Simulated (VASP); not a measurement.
# MnAl6 (Cmcm) in VASP: a series of runs

MnAl6 is run at these levels: PBEsol; tasks: relaxation of shape and atoms at fixed volume.

Program: VASP 6.6.1. These are calculated values, not measurements. Logs are shortened: lines on timing, memory, paths and dates and some standing lists are left out, and cuts for length are marked.

**1. The cell of the first run**

Symmetry: Cmcm, No. 63, orthorhombic system. Conventional cell: a = 7.264 Å, b = 6.218 Å, c = 8.469 Å, α = 90.00°, β = 90.00°, γ = 90.00°. Within 3.1 Å of Mn (site symmetry m2m) lie 10 Al at 2.35 to 2.54 Å. Al (site symmetry m) has 2 Mn at 2.44 to 2.54 Å and 13 Al at 2.65 to 3.27 Å within 3.3 Å. Within 3.3 Å of Al (site symmetry 2) lie 2 Mn at 2.48 Å and 11 Al at 2.53 to 3.30 Å. Al (site symmetry m) has 1 Mn at 2.35 Å and 10 Al at 2.45 to 2.86 Å within 3.1 Å.

**2. Relaxation of shape and atoms at fixed volume, PBEsol (13.66 Å³/atom)**

File INCAR:

```
SYSTEM = MnAl6
ALGO = Fast
EDIFF = 1E-6
EDIFFG = -0.01
ENCUT = 600
GGA = PS
IBRION = 2
ISIF = 4
ISMEAR = 0
LASPH = .True.
LCHARG = .False.
LREAL = .False.
LWAVE = .False.
NELM = 100
NSW = 50
PREC = Accurate
SIGMA = 0.1
```

File KPOINTS:

```
k-points
0
Gamma
  8 8 4
  0 0 0
```

File POSCAR:

```
MnAl6
1.0
    3.6320286290     -3.1088303648      0.0000000000
    3.6320286290      3.1088303648      0.0000000000
    0.0000000000      0.0000000000      8.4692219032
Mn Al
2 12
Direct
    0.4604618772      0.5395381228      0.7500000000
    0.5395381228      0.4604618772      0.2500000000
    0.6080399981      0.0275198167      0.7500000000
    0.3919600019      0.9724801833      0.2500000000
    0.3257998336      0.3257998336      0.0000000000
    0.6742001664      0.6742001664      0.5000000000
    0.6742001664      0.6742001664      0.0000000000
    0.3257998336      0.3257998336      0.5000000000
    0.8567565156      0.1432434844      0.0990537422
    0.1432434844      0.8567565156      0.5990537422
    0.8567565156      0.1432434844      0.4009462578
    0.1432434844      0.8567565156      0.9009462578
    0.0275198167      0.6080399981      0.2500000000
    0.9724801833      0.3919600019      0.7500000000
```

Potentials or basis: VASP PAW PBE potentials, release 64 (Mn_pv, Al).

Run with:

```bash
$ cat potpaw_PBE.64/Mn_pv/POTCAR potpaw_PBE.64/Al/POTCAR > POTCAR
$ mpirun -np 1 vasp_std > vasp.out
```

OUTCAR:

```text
SYSTEM = MnAl6
   EDIFF = 1E-6
   EDIFFG = -0.01
   ENCUT = 600
   GGA = PS
   IBRION = 2
   ISIF = 4
   ISMEAR = 0
   LASPH = .True.
   LREAL = .False.
   NELM = 100
   NSW = 50
   PREC = Accurate

 ion  position               nearest neighbor table
   1  0.460  0.540  0.750-  10 2.35  12 2.35  14 2.44   3 2.44   8 2.48   5 2.48   6 2.48   7 2.48
                            14 2.54   3 2.54
   2  0.540  0.460  0.250-   9 2.35  11 2.35   4 2.44  13 2.44   8 2.48   5 2.48   6 2.48   7 2.48
                            13 2.54   4 2.54
   3  0.608  0.028  0.750-   1 2.44   1 2.54  14 2.65   7 2.70   6 2.70   8 2.78   5 2.78  12 2.79
                            10 2.79  12 2.86  10 2.86  14 3.26  14 3.26   9 3.27  11 3.27
   4  0.392  0.972  0.250-   2 2.44   2 2.54  13 2.65   5 2.70   8 2.70   7 2.78   6 2.78   9 2.79
                            11 2.79   9 2.86  11 2.86  13 3.26  13 3.26  10 3.27  12 3.27
   5  0.326  0.326  0.000-   1 2.48   2 2.48   7 2.53   9 2.66  12 2.66  12 2.69   9 2.69   4 2.70
                            14 2.70  13 2.78   3 2.78   7 3.30   7 3.30
   6  0.674  0.674  0.500-   1 2.48   2 2.48   8 2.53  10 2.66  11 2.66  11 2.69  10 2.69   3 2.70
                            13 2.70   4 2.78  14 2.78   8 3.30   8 3.30
   7  0.674  0.674  0.000-   1 2.48   2 2.48   5 2.53   9 2.66  12 2.66   9 2.69  12 2.69   3 2.70
                            13 2.70   4 2.78  14 2.78   5 3.30   5 3.30
   8  0.326  0.326  0.500-   1 2.48   2 2.48   6 2.53  10 2.66  11 2.66  10 2.69  11 2.69   4 2.70
                            14 2.70  13 2.78   3 2.78   6 3.30   6 3.30
   9  0.857  0.143  0.099-   2 2.35  12 2.45  11 2.56   5 2.66   7 2.66   7 2.69   5 2.69  13 2.79
                             4 2.79  13 2.86   4 2.86   3 3.27  14 3.27
  10  0.143  0.857  0.599-   1 2.35  11 2.45  12 2.56   6 2.66   8 2.66   6 2.69   8 2.69  14 2.79
                             3 2.79  14 2.86   3 2.86  13 3.27   4 3.27
  11  0.857  0.143  0.401-   2 2.35  10 2.45   9 2.56   6 2.66   8 2.66   6 2.69   8 2.69  13 2.79
                             4 2.79  13 2.86   4 2.86   3 3.27  14 3.27
  12  0.143  0.857  0.901-   1 2.35   9 2.45  10 2.56   5 2.66   7 2.66   7 2.69   5 2.69  14 2.79
                             3 2.79  14 2.86   3 2.86  13 3.27   4 3.27
  13  0.028  0.608  0.250-   2 2.44   2 2.54   4 2.65   6 2.70   7 2.70   5 2.78   8 2.78   9 2.79
                            11 2.79   9 2.86  11 2.86   4 3.26   4 3.26  10 3.27  12 3.27
  14  0.972  0.392  0.750-   1 2.44   1 2.54   3 2.65   8 2.70   5 2.70   6 2.78   7 2.78  12 2.79
                            10 2.79  12 2.86  10 2.86   3 3.26   3 3.26   9 3.27  11 3.27

  LATTYP: Found a base centered orthorhombic cell.
 ALAT       =     6.2176607296
 B/A-ratio  =     1.1682942466
 C/A-ratio  =     1.3621235174

  Lattice vectors:

 A1 = (  -3.6320286290,  -3.1088303648,   0.0000000000)
 A2 = (   3.6320286290,  -3.1088303648,   0.0000000000)
 A3 = (   0.0000000000,   0.0000000000,   8.4692219032)

Analysis of symmetry for initial positions (statically):
=====================================================================
[... 170 lines left out ...]
     AMIX_MAG =   1.60;   BMIX_MAG =  1.00
  volume/ion in A,a.u.               =      13.66        92.19
  Fermi-wavevector in a.u.,A,eV,Ry     =   1.124602  2.125189 17.207687  1.264729
  Thomas-Fermi vector in A             =   2.261275
   LORBIT       =      0    0 simple, 1 ext, 2 COOP (PROOUT), +10 PAW based schemes
   GGA     = PS    functional components
   LHFCALC =     F    Hartree Fock is set to
   AEXX    =    0.0000 exact exchange contribution
   IVDW    =     0    specifies the selected vdW correction
   LEPSILON=     F    determine dielectric tensor
   LRPA    =     F    only Hartree local field effects (RPA)
 conjugate gradient relaxation of ions
 non-spin polarized calculation
 RMM-DIIS sequential band-by-band and
 Gauss-broadening in eV      SIGMA  =   0.10
  energy-cutoff  :      600.00
  volume of cell :      191.26
 maximum number of plane-waves:      6427
 NGX is ok and might be reduce to    40
   NGX = 19   NGY = 19   NGZ = 33

--------------------------------------- Ionic step        1  -------------------------------------------

 number of electron      61.9999999 magnetization

 Free energy of the ion-electron system (eV)
  ---------------------------------------------------
  ext. energy  EPLUGINS =         0.00000000
  ---------------------------------------------------
  free energy    TOTEN  =       -70.25331927 eV

  energy without entropy =      -70.23718805  energy(sigma->0) =      -70.24525366

------------------------ aborting loop because EDIFF is reached ----------------------------------------

  FORCE on cell =-STRESS in cart. coord.  units (eV):
  Direction    XX          YY          ZZ          XY          YZ          ZX
  --------------------------------------------------------------------------------------
  -------------------------------------------------------------------------------------
  Total       15.3644819     15.1543000     15.1802147      0.0000000     -0.0000000      0.0000000
  in kB      128.7089382    126.9482349    127.1653237      0.0000000     -0.0000000      0.0000000
  external PRESSURE =     127.6074989 kB  Pullay stress =       0.0000000 kB
[... 227 lines left out ...]
--------------------------------------- Ionic step        6  -------------------------------------------

 number of electron      62.0000007 magnetization

 Free energy of the ion-electron system (eV)
  ---------------------------------------------------
  ext. energy  EPLUGINS =         0.00000000
  ---------------------------------------------------
  free energy    TOTEN  =       -70.25610886 eV

  energy without entropy =      -70.23963979  energy(sigma->0) =      -70.24787432

 E-fermi :   9.4153     XC(G=0): -11.1684

 val. band max:        9.4099508737   @ k =  -0.3750   0.3750   0.2500
 cond. band min:       9.4163950194   @ k =   0.5000   0.1250   0.2500
 fundamental gap:      0.0064441457
 Fermi energy:         9.4153440116

 k-point     1 :       0.0000    0.0000    0.0000
  band No.  band energies     occupation
      1     -37.7129      2.00000
      2     -37.7129      2.00000
      3     -37.6748      2.00000
      4     -37.6738      2.00000
      5     -37.6684      2.00000
      6     -37.6682      2.00000
[... 997 lines left out ...]
     38      11.5570      0.00000
     39      11.7331      0.00000

 [... further k-points ...]

------------------------ aborting loop because EDIFF is reached ----------------------------------------

  FORCE on cell =-STRESS in cart. coord.  units (eV):
  Direction    XX          YY          ZZ          XY          YZ          ZX
  --------------------------------------------------------------------------------------
  -------------------------------------------------------------------------------------
  Total       15.0982269     15.0936098     15.0234585      0.0000000      0.0000000      0.0000000
  in kB      126.4785079    126.4398301    125.8521700      0.0000000      0.0000000      0.0000000
  external PRESSURE =     126.2568360 kB  Pullay stress =       0.0000000 kB
[... 29 lines left out ...]
  FREE ENERGIE OF THE ION-ELECTRON SYSTEM (eV)
  ---------------------------------------------------
  free  energy   TOTEN  =       -70.2561088555 eV

  energy  without entropy=      -70.2396397940  energy(sigma->0) =      -70.24787432

 reached required accuracy - stopping structural energy minimisation
```

OSZICAR:

```text
N       E                     dE             d eps       ncg     rms          rms(c)
DAV:   1     0.403126383781E+03    0.40313E+03   -0.30815E+04  5490   0.163E+03
DAV:   2    -0.373164696452E+02   -0.44044E+03   -0.42428E+03  4957   0.351E+02
DAV:   3    -0.734095472918E+02   -0.36093E+02   -0.34127E+02  6347   0.920E+01
[... 50 lines left out ...]
RMM:   3    -0.702561011684E+02   -0.25011E-03   -0.29003E-03  5054   0.273E-01    0.431E-02
RMM:   4    -0.702561141322E+02   -0.12964E-04   -0.23643E-04  5079   0.103E-01    0.409E-02
RMM:   5    -0.702561099838E+02    0.41484E-05   -0.65722E-05  5194   0.547E-02    0.214E-02
RMM:   6    -0.702561092463E+02    0.73748E-06   -0.20659E-05  5004   0.267E-02    0.877E-03
RMM:   7    -0.702561088555E+02    0.39077E-06   -0.72797E-06  4490   0.148E-02
   6 F= -.70256109E+02 E0= -.70247874E+02  d E =-.352615E-03
```

CONTCAR:

```text
MnAl6
   1.00000000000000
     3.6348287850042778   -3.1090216095755725   -0.0000000000000000
     3.6348287850042778    3.1090216095755725    0.0000000000000000
     0.0000000000000000    0.0000000000000000    8.4621769205125013
  Mn              Al
     2    12
Direct
     0.4621024062738106    0.5378975937261894    0.7500000000000000
     0.5378975937261894    0.4621024062738106    0.2500000000000000
[... 16 lines left out ...]
  0.00000000E+00  0.00000000E+00  0.00000000E+00
  0.00000000E+00  0.00000000E+00  0.00000000E+00
  0.00000000E+00  0.00000000E+00  0.00000000E+00
  0.00000000E+00  0.00000000E+00  0.00000000E+00
  0.00000000E+00  0.00000000E+00  0.00000000E+00
  0.00000000E+00  0.00000000E+00  0.00000000E+00
  0.00000000E+00  0.00000000E+00  0.00000000E+00
  0.00000000E+00  0.00000000E+00  0.00000000E+00
  0.00000000E+00  0.00000000E+00  0.00000000E+00
  0.00000000E+00  0.00000000E+00  0.00000000E+00
  0.00000000E+00  0.00000000E+00  0.00000000E+00
```

Wall time 41 min (1 thread of Oxide Virtual Turin-like, shared host); peak memory 0.62 GiB.

What came out:

| Quantity | Value |
| --- | --- |
| Free energy | -70.2561 eV |
| Energy gained by relaxing | 0.2 meV/atom |
| Ionic steps | 6 |
| Pressure after relaxing | 12.6 GPa |
| Largest force after relaxing | 0.009 eV/Å |
| Band gap on the k mesh | zero (bands 31 and 32 overlap by 1.26 eV) |

Forces on the atoms (eV/Å):
```
Mn   0.000 -0.001  0.000
Mn   0.000  0.001  0.000
Al   0.003 -0.001  0.000
Al  -0.003  0.001  0.000
Al   0.009  0.000  0.000
Al  -0.009  0.000  0.000
Al  -0.009  0.000  0.000
Al   0.009  0.000  0.000
Al   0.000 -0.001 -0.005
Al   0.000  0.001 -0.005
Al   0.000 -0.001  0.005
Al   0.000  0.001  0.005
Al   0.003  0.001  0.000
Al  -0.003 -0.001  0.000
```

Step by step:
```csv
step,energy change (eV),largest force (eV/Å),pressure (GPa),volume (Å³)
1,0.0000,0.0845,12.76,191.26
2,-0.0013,0.0539,12.68,191.26
3,-0.0013,0.0466,12.69,191.26
4,-0.0019,0.0331,12.68,191.26
5,-0.0024,0.0346,12.64,191.26
6,-0.0028,0.0086,12.63,191.26
```

Final structure:
```
CELL_PARAMETERS angstrom
3.63483 -3.10902 0.00000
3.63483 3.10902 0.00000
0.00000 0.00000 8.46218
ATOMIC_POSITIONS crystal
Mn 0.46210 0.53790 0.75000
Mn 0.53790 0.46210 0.25000
Al 0.61005 0.02589 0.75000
Al 0.38995 0.97411 0.25000
Al 0.32520 0.32520 0.00000
Al 0.67480 0.67480 0.50000
Al 0.67480 0.67480 0.00000
Al 0.32520 0.32520 0.50000
Al 0.85576 0.14424 0.09842
Al 0.14424 0.85576 0.59842
Al 0.85576 0.14424 0.40158
Al 0.14424 0.85576 0.90158
Al 0.02589 0.61005 0.25000
Al 0.97411 0.38995 0.75000
```

Levels at points of the mesh, in eV from the Fermi level:
| k point | band 29 | band 30 | band 31 | band 32 | band 33 | band 34 |
| --- | --- | --- | --- | --- | --- | --- |
| (0.00, 0.00, 0.00) | -0.90 | -0.84 | -0.53 | -0.04 | 0.59 | 0.96 |
| (0.50, 0.00, 0.00) | -0.93 | -0.78 | -0.29 | 0.19 | 0.53 | 0.59 |
| (0.50, 0.50, 0.00) | -0.42 | -0.21 | 0.10 | 0.25 | 0.36 | 1.23 |
| (0.00, 0.00, 0.50) | -0.82 | -0.82 | -0.55 | -0.55 | 1.08 | 1.08 |
| (0.50, 0.00, 0.50) | -0.61 | -0.61 | 0.44 | 0.44 | 1.17 | 1.17 |
| (0.50, 0.50, 0.50) | -0.43 | -0.43 | 0.06 | 0.06 | 3.20 | 3.20 |

Caveat: the PAW data sets were made with another functional, which shifts forces and pressure a little; the run has no spin polarisation.

**3. Relaxation of shape and atoms at fixed volume, PBEsol (14.11 Å³/atom)**

This run uses another cell than the first one, of 14.11 Å³/atom.

File INCAR:

```
SYSTEM = MnAl6
  PREC = Accurate
  ENCUT = 600
  EDIFF = 1E-7
  ISMEAR = 0
  SIGMA = 0.1
  LREAL = .False.
  LASPH = .True.
  NELM = 60
  ALGO = Fast
  ISIF = 4
  LWAVE = .False.
  LCHARG = .False.
  GGA = PS
  IBRION = 2
  NSW = 50
  EDIFFG = -0.01
```

File KPOINTS:

```
Automatic mesh
0
Gamma
  8 8 4
  0 0 0
```

File POSCAR:

```
MnAl6
1.0
    3.6690306029     -3.1422115744      0.0000000000
    3.6690306029      3.1422115744      0.0000000000
    0.0000000000      0.0000000000      8.5681981871
Mn Al
2 12
Direct
    0.4589046173      0.5410953827      0.7500000000
    0.5410953827      0.4589046173      0.2500000000
    0.6058981569      0.0292127393      0.7500000000
    0.3941018431      0.9707872607      0.2500000000
    0.3263030010      0.3263030010      0.0000000000
    0.6736969990      0.6736969990      0.5000000000
    0.6736969990      0.6736969990      0.0000000000
    0.3263030010      0.3263030010      0.5000000000
    0.8576061318      0.1423938682      0.0996198922
    0.1423938682      0.8576061318      0.5996198922
    0.8576061318      0.1423938682      0.4003801078
    0.1423938682      0.8576061318      0.9003801078
    0.0292127393      0.6058981569      0.2500000000
    0.9707872607      0.3941018431      0.7500000000
```

Potentials or basis: VASP PAW PBE potentials, release 64 (Mn_pv, Al).

Run with:

```bash
$ cat potpaw_PBE.64/Mn_pv/POTCAR potpaw_PBE.64/Al/POTCAR > POTCAR
$ mpirun -np 1 vasp_std > vasp.out
```

Wall time 76 min (1 thread of Oxide Virtual Turin-like, shared host); peak memory 0.63 GiB.

The run converged. Its results:

```
Free energy                  : -70.6554 eV
Energy gained by relaxing    : 0.2 meV/atom
Ionic steps                  : 9
Pressure after relaxing      : 7.8 GPa
Largest force after relaxing : 0.008 eV/Å
Band gap on the k mesh       : zero (bands 31 and 32 overlap by 1.23 eV)
```

Forces in eV/Å, atoms in the order of the input:
```
Mn   0.000  0.001  0.000
Mn   0.000 -0.001  0.000
Al   0.003  0.004  0.000
Al  -0.003 -0.004  0.000
Al   0.008  0.000  0.000
Al  -0.008  0.000  0.000
Al  -0.008  0.000  0.000
Al   0.008  0.000  0.000
Al   0.000 -0.002 -0.003
Al   0.000  0.002 -0.003
Al   0.000 -0.002  0.003
Al   0.000  0.002  0.003
Al   0.003 -0.004  0.000
Al  -0.003  0.004  0.000
```

Step by step:
```
step  energy change (eV)  largest force (eV/Å)  pressure (GPa)  volume (Å³)
   1              0.0000                0.0795            7.89       197.56
   2             -0.0013                0.0430            7.84       197.56
   3             -0.0013                0.0416            7.83       197.56
   4             -0.0018                0.0304            7.82       197.56
   5             -0.0023                0.0392            7.77       197.56
   6             -0.0026                0.0213            7.76       197.56
   7             -0.0026                0.0154            7.76       197.56
   8             -0.0026                0.0145            7.74       197.56
   9             -0.0027                0.0075            7.75       197.56
```

Final structure:
```xyz
14
Lattice="3.6723 -3.1421 0.0000 3.6723 3.1421 0.0000 0.0000 0.0000 8.5608" Properties=species:S:1:pos:R:3 pbc="T T T"
Mn    3.6723    0.2471    6.4206
Mn    3.6723   -0.2471    2.1402
Al    2.3339   -1.8254    6.4206
Al    5.0106    1.8254    2.1402
Al    2.3924    0.0000    0.0000
Al    4.9522    0.0000    4.2804
Al    4.9522    0.0000    0.0000
Al    2.3924    0.0000    4.2804
Al    3.6723   -2.2408    0.8473
Al    3.6723    2.2408    5.1277
Al    3.6723   -2.2408    3.4331
Al    3.6723    2.2408    7.7135
Al    2.3339    1.8254    2.1402
Al    5.0106   -1.8254    6.4206
```

Levels at points of the mesh, in eV from the Fermi level:
| k point | band 29 | band 30 | band 31 | band 32 | band 33 | band 34 |
| --- | --- | --- | --- | --- | --- | --- |
| (0.00, 0.00, 0.00) | -0.88 | -0.84 | -0.50 | -0.03 | 0.56 | 0.93 |
| (0.50, 0.00, 0.00) | -0.90 | -0.77 | -0.27 | 0.19 | 0.52 | 0.56 |
| (0.50, 0.50, 0.00) | -0.45 | -0.23 | 0.09 | 0.25 | 0.32 | 1.19 |
| (0.00, 0.00, 0.50) | -0.79 | -0.79 | -0.57 | -0.57 | 1.02 | 1.02 |
| (0.50, 0.00, 0.50) | -0.61 | -0.61 | 0.43 | 0.43 | 1.13 | 1.13 |
| (0.50, 0.50, 0.50) | -0.42 | -0.42 | 0.04 | 0.04 | 3.16 | 3.16 |

Caveat: the PAW data sets were made with another functional, which shifts forces and pressure a little; the run has no spin polarisation.
